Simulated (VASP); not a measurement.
# HfPbO3 (Pm-3m) in VASP: notebook

Runs on HfPbO3. Level: r2SCAN. Tasks: single point.

Program: VASP 6.6.1. These are calculated values, not measurements. Logs are shortened: lines on timing, memory, paths and dates and some standing lists are left out, and cuts for length are marked.

## (1) The cell of the first run

It takes space group Pm-3m (No. 221, cubic). Conventional cell: a = 4.169 Å, b = 4.169 Å, c = 4.169 Å, α = 90.00°, β = 90.00°, γ = 90.00°. Within 2.8 Å of Hf (site symmetry m-3m) lie 6 O at 2.08 Å. Within 3.9 Å of Pb (site symmetry m-3m) lie 12 O at 2.95 Å and 8 Hf at 3.61 Å. O (site symmetry 4/mmm) has 2 Hf at 2.08 Å within 2.8 Å.

## (2) Single point, r2SCAN

File POSCAR:

```
HfPbO3
1.0
    4.1692856828      0.0000000000      0.0000000000
    0.0000000000      4.1692856828      0.0000000000
    0.0000000000      0.0000000000      4.1692856828
Hf Pb O
1 1 3
Direct
    0.5000000000      0.5000000000      0.5000000000
    0.0000000000      0.0000000000      0.0000000000
    0.0000000000      0.5000000000      0.5000000000
    0.5000000000      0.0000000000      0.5000000000
    0.5000000000      0.5000000000      0.0000000000
```

File INCAR.step1:

```
SYSTEM = HfPbO3
PREC = Accurate ; ENCUT = 660
ISMEAR = 0 ; SIGMA = 0.01
LREAL = .FALSE. ; LASPH = .TRUE.
NELM = 120 ; NBANDS = 29
GGA = PE ; ALGO = Normal
EDIFF = 1E-5 ; LWAVE = .TRUE.
LCHARG = .FALSE. ; GGA_COMPAT = .FALSE.
```

File INCAR.step2:

```
SYSTEM = HfPbO3
PREC = Accurate ; ENCUT = 660
EDIFF = 1E-6 ; ISMEAR = 0
SIGMA = 0.01 ; LREAL = .FALSE.
LASPH = .TRUE. ; NELM = 120
ALGO = Normal ; ISIF = 2
LWAVE = .FALSE. ; LCHARG = .FALSE.
METAGGA = R2SCAN ; LMIXTAU = .TRUE.
NBANDS = 29 ; ISTART = 1
GGA_COMPAT = .FALSE.
```

File KPOINTS:

```
regular mesh
0
G
  5 5 5
  0 0 0
```

Potentials or basis: VASP PAW PBE potentials, release 64 (Hf_pv, Pb_d, O).

The run is started by

```sh
> cat potpaw_PBE.64/Hf_pv/POTCAR potpaw_PBE.64/Pb_d/POTCAR potpaw_PBE.64/O/POTCAR > POTCAR
> cp INCAR.step1 INCAR
> mpirun -np 1 vasp_std > vasp.out
> cp INCAR.step2 INCAR
> mpirun -np 1 vasp_std > vasp.out
```

OUTCAR:

```text
SYSTEM = HfPbO3
   PREC = Accurate
   ENCUT = 660
   EDIFF = 1E-6
   ISMEAR = 0
   LREAL = .FALSE.
   LASPH = .TRUE.
   NELM = 120
   ISIF = 2
   METAGGA = R2SCAN
   ISTART = 1

 ion  position               nearest neighbor table
   1  0.500  0.500  0.500-   3 2.08   4 2.08   5 2.08   5 2.08   4 2.08   3 2.08   2 3.61   2 3.61
                             2 3.61   2 3.61   2 3.61   2 3.61   2 3.61   2 3.61
   2  0.000  0.000  0.000-   3 2.95   4 2.95   5 2.95   3 2.95   4 2.95   3 2.95   5 2.95   3 2.95
                             4 2.95   5 2.95   4 2.95   5 2.95   1 3.61   1 3.61   1 3.61   1 3.61
   3  0.000  0.500  0.500-   1 2.08   1 2.08   2 2.95   2 2.95   2 2.95   2 2.95
   4  0.500  0.000  0.500-   1 2.08   1 2.08   2 2.95   2 2.95   2 2.95   2 2.95
   5  0.500  0.500  0.000-   1 2.08   1 2.08   2 2.95   2 2.95   2 2.95   2 2.95

  LATTYP: Found a simple cubic cell.
 ALAT       =     4.1692856828

  Lattice vectors:

 A1 = (   4.1692856828,   0.0000000000,   0.0000000000)
 A2 = (   0.0000000000,   4.1692856828,   0.0000000000)
 A3 = (   0.0000000000,   0.0000000000,   4.1692856828)

Analysis of symmetry for initial positions (statically):
=====================================================================
 Subroutine PRICEL returns:
 Original cell was already a primitive cell.

 Routine SETGRP: Setting up the symmetry group for a
 simple cubic supercell.

 Subroutine GETGRP returns: Found 48 space group operations
 (whereof 48 operations were pure point group operations)
 out of a pool of 48 trial point group operations.

The static configuration has the point symmetry O_h .

Analysis of symmetry for dynamics (positions and initial velocities):
=====================================================================
 Subroutine PRICEL returns:
 Original cell was already a primitive cell.

 Routine SETGRP: Setting up the symmetry group for a
 simple cubic supercell.

 Subroutine GETGRP returns: Found 48 space group operations
 (whereof 48 operations were pure point group operations)
 out of a pool of 48 trial point group operations.

The dynamic configuration has the point symmetry O_h .

 Subroutine INISYM returns: Found 48 space group operations
 (whereof 48 operations are pure point group operations),
 and found     1 'primitive' translations

----------------------------------------------------------------------------------------

                                     Primitive cell

  volume of cell :      72.4745

  direct lattice vectors                    reciprocal lattice vectors
     4.169285683  0.000000000  0.000000000     0.239849239  0.000000000  0.000000000
     0.000000000  4.169285683  0.000000000     0.000000000  0.239849239  0.000000000
     0.000000000  0.000000000  4.169285683     0.000000000  0.000000000  0.239849239

  length of vectors
     4.169285683  4.169285683  4.169285683     0.239849239  0.239849239  0.239849239

  position of ions in fractional coordinates (direct lattice)
     0.500000000  0.500000000  0.500000000
     0.000000000  0.000000000  0.000000000
     0.000000000  0.500000000  0.500000000
     0.500000000  0.000000000  0.500000000
     0.500000000  0.500000000  0.000000000

  ion indices of the primitive-cell ions
   primitive index   ion index
                 1           1
                 2           2
                 3           3
                 4           4
                 5           5

----------------------------------------------------------------------------------------

 KPOINTS: regular mesh

Automatic generation of k-mesh.
 Grid dimensions read from file:
 generate k-points for:    5    5    5

 Generating k-lattice:

  Cartesian coordinates                     Fractional coordinates (reciprocal lattice)
     0.047969848  0.000000000  0.000000000     0.200000000  0.000000000  0.000000000
     0.000000000  0.047969848  0.000000000     0.000000000  0.200000000  0.000000000
     0.000000000  0.000000000  0.047969848     0.000000000  0.000000000  0.200000000

  Length of vectors
     0.047969848  0.047969848  0.047969848

  Shift w.r.t. Gamma in fractional coordinates (k-lattice)
     0.000000000  0.000000000  0.000000000

 Subroutine IBZKPT returns following result:
 ===========================================

 Found     10 irreducible k-points:

 Following reciprocal coordinates:
            Coordinates               Weight
  0.000000  0.000000  0.000000      1.000000
  0.200000  0.000000  0.000000      6.000000
  0.400000  0.000000  0.000000      6.000000
  0.200000  0.200000  0.000000     12.000000
  0.400000  0.200000  0.000000     24.000000
  0.400000  0.400000  0.000000     12.000000
  0.200000  0.200000  0.200000      8.000000
  0.400000  0.200000  0.200000     24.000000
  0.400000  0.400000  0.200000     24.000000
  0.400000  0.400000  0.400000      8.000000
   k-points           NKPTS =     10   k-points in BZ     NKDIM =     10   number of bands    NBANDS=     29
   number of dos      NEDOS =    301   number of ions     NIONS =      5
   total plane-waves  NPLWV =  46656
   dimension x,y,z NGX =    36 NGY =   36 NGZ =   36
   dimension x,y,z NGXF=    72 NGYF=   72 NGZF=   72
   ions per type =               1   1   3
   NGX,Y,Z   is equivalent  to a cutoff of  14.35, 14.35, 14.35 a.u.
   NGXF,Y,Z  is equivalent  to a cutoff of  28.71, 28.71, 28.71 a.u.
 SYSTEM =  HfPbO3
   PREC   = accura    normal or accurate (medium, high low for compatibility)
   ISTART =      1    job   : 0-new  1-cont  2-samecut
   ICHARG =      0    charge: 1-file 2-atom 10-const
   ISPIN  =      1    spin polarized calculation?
   LNONCOLLINEAR =      F non collinear calculations
   LSORBIT =      F    spin-orbit coupling
   LASPH  =      T    aspherical Exc in radial PAW
   ENCUT  =  660.0 eV  48.51 Ry    6.96 a.u.   8.73  8.73  8.73*2*pi/ulx,y,z
   NELM   =    120;   NELMIN=  2; NELMDL=  0     # of ELM steps
   EDIFF  = 0.1E-05   stopping-criterion for ELM
   LREAL  =      F    real-space projection
   EDIFFG = 0.1E-04   stopping-criterion for IOM
   NSW    =      0    number of steps for IOM
   IBRION =     -1    ionic relax: 0-MD 1-quasi-New 2-CG
   NFREE  =      0    steps in history (QN), initial steepest desc. (CG)
   ISIF   =      2    stress and relaxation
   ISYM   =      2    0-nonsym 1-usesym 2-fastsym
   POTIM  = 0.5000    time-step for ionic-motion
   TEBEG  =    0.0;   TEEND  =   0.0 temperature during run
   PSTRESS=    0.0 pullay stress
   NELECT =      42.0000    total number of electrons
   NUPDOWN=      -1.0000    fix difference up-down
   EMIN   =  10.00;   EMAX   =-10.00  energy-range for DOS
   EFERMI =   0.00;   METHOD = LEGACY
   ISMEAR =     0;   SIGMA  =   0.01  broadening in eV -4-tet -1-fermi 0-gaus
   EFERMI_NEDOS =   21; number of points for ismear=-14 and -15
   IALGO  =     38    algorithm
   IMIX   =      4    mixing-type and parameters
     AMIX     =   0.40;   BMIX     =  1.00
     AMIX_MAG =   1.60;   BMIX_MAG =  1.00
  volume/ion in A,a.u.               =      14.49        97.82
  Fermi-wavevector in a.u.,A,eV,Ry     =   1.364886  2.579260 25.346469  1.862913
  Thomas-Fermi vector in A             =   2.491162
   LORBIT       =      0    0 simple, 1 ext, 2 COOP (PROOUT), +10 PAW based schemes
   METAGGA = R2SCAN    functional components
   LHFCALC =     F    Hartree Fock is set to
   AEXX    =    0.0000 exact exchange contribution
   IVDW    =     0    specifies the selected vdW correction
   LEPSILON=     F    determine dielectric tensor
   LRPA    =     F    only Hartree local field effects (RPA)
 non-spin polarized calculation
 Gauss-broadening in eV      SIGMA  =   0.01
  energy-cutoff  :      660.00
  volume of cell :       72.47
 maximum number of plane-waves:      2813
 NGX is ok and might be reduce to    36
   NGX = 17   NGY = 17   NGZ = 17

 number of electron      42.0000000 magnetization

 Free energy of the ion-electron system (eV)
  ---------------------------------------------------
  ext. energy  EPLUGINS =         0.00000000
  ---------------------------------------------------
  free energy    TOTEN  =      -133.30995344 eV

  energy without entropy =     -133.30995344  energy(sigma->0) =     -133.30995344

 E-fermi :   3.5671     XC(G=0): -11.5343

 val. band max:        3.4789562867   @ k =   0.4000   0.4000   0.4000
 cond. band min:       6.8279622319   @ k =   0.4000   0.0000   0.0000
 fundamental gap:      3.3490059451
 Fermi energy:         3.5671374398

 k-point     1 :       0.0000    0.0000    0.0000
  band No.  band energies     occupation
      1     -26.1825      2.00000
      2     -26.1825      2.00000
      3     -26.1825      2.00000
      4     -14.3871      2.00000
      5     -13.7077      2.00000
      6     -13.7077      2.00000
[... 21 lines left out ...]
     28      12.3712      0.00000
     29      12.3712      0.00000

 k-point     2 :       0.2000    0.0000    0.0000
  band No.  band energies     occupation
      1     -26.2325      2.00000
      2     -26.1812      2.00000
      3     -26.1812      2.00000
      4     -14.2436      2.00000
      5     -13.6692      2.00000
      6     -13.5355      2.00000
[... 21 lines left out ...]
     28      12.4684      0.00000
     29      13.5322      0.00000

 k-point     3 :       0.4000    0.0000    0.0000
  band No.  band energies     occupation
      1     -26.3114      2.00000
      2     -26.1792      2.00000
      3     -26.1792      2.00000
      4     -14.0832      2.00000
      5     -13.5992      2.00000
      6     -13.1740      2.00000
[... 21 lines left out ...]
     28      12.5673      0.00000
     29      14.4061      0.00000

 k-point     4 :       0.2000    0.2000    0.0000
  band No.  band energies     occupation
      1     -26.2316      2.00000
      2     -26.2306      2.00000
      3     -26.1799      2.00000
      4     -14.0994      2.00000
      5     -13.5527      2.00000
      6     -13.4590      2.00000
[... 21 lines left out ...]
     28      12.9841      0.00000
     29      14.2665      0.00000

 k-point     5 :       0.4000    0.2000    0.0000
  band No.  band energies     occupation
      1     -26.3097      2.00000
      2     -26.2288      2.00000
      3     -26.1778      2.00000
      4     -13.9749      2.00000
      5     -13.4499      2.00000
      6     -13.1188      2.00000
[... 21 lines left out ...]
     28      13.0847      0.00000
     29      15.2734      0.00000

 k-point     6 :       0.4000    0.4000    0.0000
  band No.  band energies     occupation
      1     -26.3072      2.00000
      2     -26.3068      2.00000
      3     -26.1756      2.00000
      4     -13.9524      2.00000
      5     -13.0221      2.00000
      6     -12.9939      2.00000
[... 21 lines left out ...]
     28      13.1116      0.00000
     29      16.6638      0.00000

 k-point     7 :       0.2000    0.2000    0.2000
  band No.  band energies     occupation
      1     -26.2305      2.00000
      2     -26.2293      2.00000
      3     -26.2293      2.00000
      4     -13.9091      2.00000
      5     -13.4505      2.00000
      6     -13.4505      2.00000
[... 21 lines left out ...]
     28      14.2707      0.00000
     29      14.2707      0.00000

 k-point     8 :       0.4000    0.2000    0.2000
  band No.  band energies     occupation
      1     -26.3081      2.00000
      2     -26.2276      2.00000
      3     -26.2271      2.00000
      4     -13.7589      2.00000
      5     -13.4374      2.00000
      6     -13.1185      2.00000
[... 21 lines left out ...]
     28      14.2312      0.00000
     29      15.5050      0.00000

 k-point     9 :       0.4000    0.4000    0.2000
  band No.  band energies     occupation
      1     -26.3057      2.00000
      2     -26.3054      2.00000
      3     -26.2251      2.00000
      4     -13.6825      2.00000
      5     -13.1393      2.00000
      6     -13.1119      2.00000
[... 21 lines left out ...]
     28      14.4572      0.00000
     29      16.5310      0.00000

 k-point    10 :       0.4000    0.4000    0.4000
  band No.  band energies     occupation
      1     -26.3034      2.00000
      2     -26.3031      2.00000
      3     -26.3031      2.00000
      4     -13.2895      2.00000
      5     -13.2301      2.00000
      6     -13.2301      2.00000
[... 21 lines left out ...]
     28      15.4913      0.00000
     29      15.4913      0.00000

------------------------ aborting loop because EDIFF is reached ----------------------------------------

  FORCE on cell =-STRESS in cart. coord.  units (eV):
  Direction    XX          YY          ZZ          XY          YZ          ZX
  --------------------------------------------------------------------------------------
  -------------------------------------------------------------------------------------
  Total       -2.8966760     -2.8966760     -2.8966760      0.0000000     -0.0000000      0.0000000
  in kB      -64.0361984    -64.0361984    -64.0361984      0.0000000     -0.0000000      0.0000000
  external PRESSURE =     -64.0361984 kB  Pullay stress =       0.0000000 kB

 VOLUME and BASIS-vectors are now :
 -----------------------------------------------------------------------------
  energy-cutoff  :      660.00
  volume of cell :       72.47
      direct lattice vectors                 reciprocal lattice vectors
     4.169285683  0.000000000  0.000000000     0.239849239  0.000000000  0.000000000
     0.000000000  4.169285683  0.000000000     0.000000000  0.239849239  0.000000000
     0.000000000  0.000000000  4.169285683     0.000000000  0.000000000  0.239849239

 POSITION                                       TOTAL-FORCE (eV/Angst)
 -----------------------------------------------------------------------------------
      2.08464      2.08464      2.08464         0.000000      0.000000      0.000000
      0.00000      0.00000      0.00000         0.000000      0.000000      0.000000
      0.00000      2.08464      2.08464         0.000000      0.000000      0.000000
      2.08464      0.00000      2.08464         0.000000      0.000000      0.000000
      2.08464      2.08464      0.00000         0.000000      0.000000      0.000000
 -----------------------------------------------------------------------------------
    total drift:                                0.000000      0.000000      0.000000

  FREE ENERGIE OF THE ION-ELECTRON SYSTEM (eV)
  ---------------------------------------------------
  free  energy   TOTEN  =      -133.3099534384 eV

  energy  without entropy=     -133.3099534384  energy(sigma->0) =     -133.30995344
```

Wall time 2.4 min (1 thread of Intel Xeon (Emerald Rapids), shared host); peak memory 0.23 GiB.

What came out:

- Free energy: -133.3100 eV
- Pressure: -6.4 GPa
- Band gap on the k mesh: 3.35 eV (least direct gap 3.55 eV)

Levels at points of the mesh, in eV from the valence-band top:
```csv
k point,band 18,band 19,band 20,band 21,band 22,band 23,band 24,band 25
"(0.00, 0.00, 0.00)",-0.87,-0.43,-0.43,-0.43,4.82,4.82,4.82,7.03
```

Caveat: the cell stands under tension; the PAW data sets were made with another functional, which shifts forces and pressure a little; spin-orbit coupling is left out, which moves the levels of the heavy elements; an odd mesh through Γ misses points on the zone boundary, where band edges can lie.

(Part 1 of 2 ends here.)
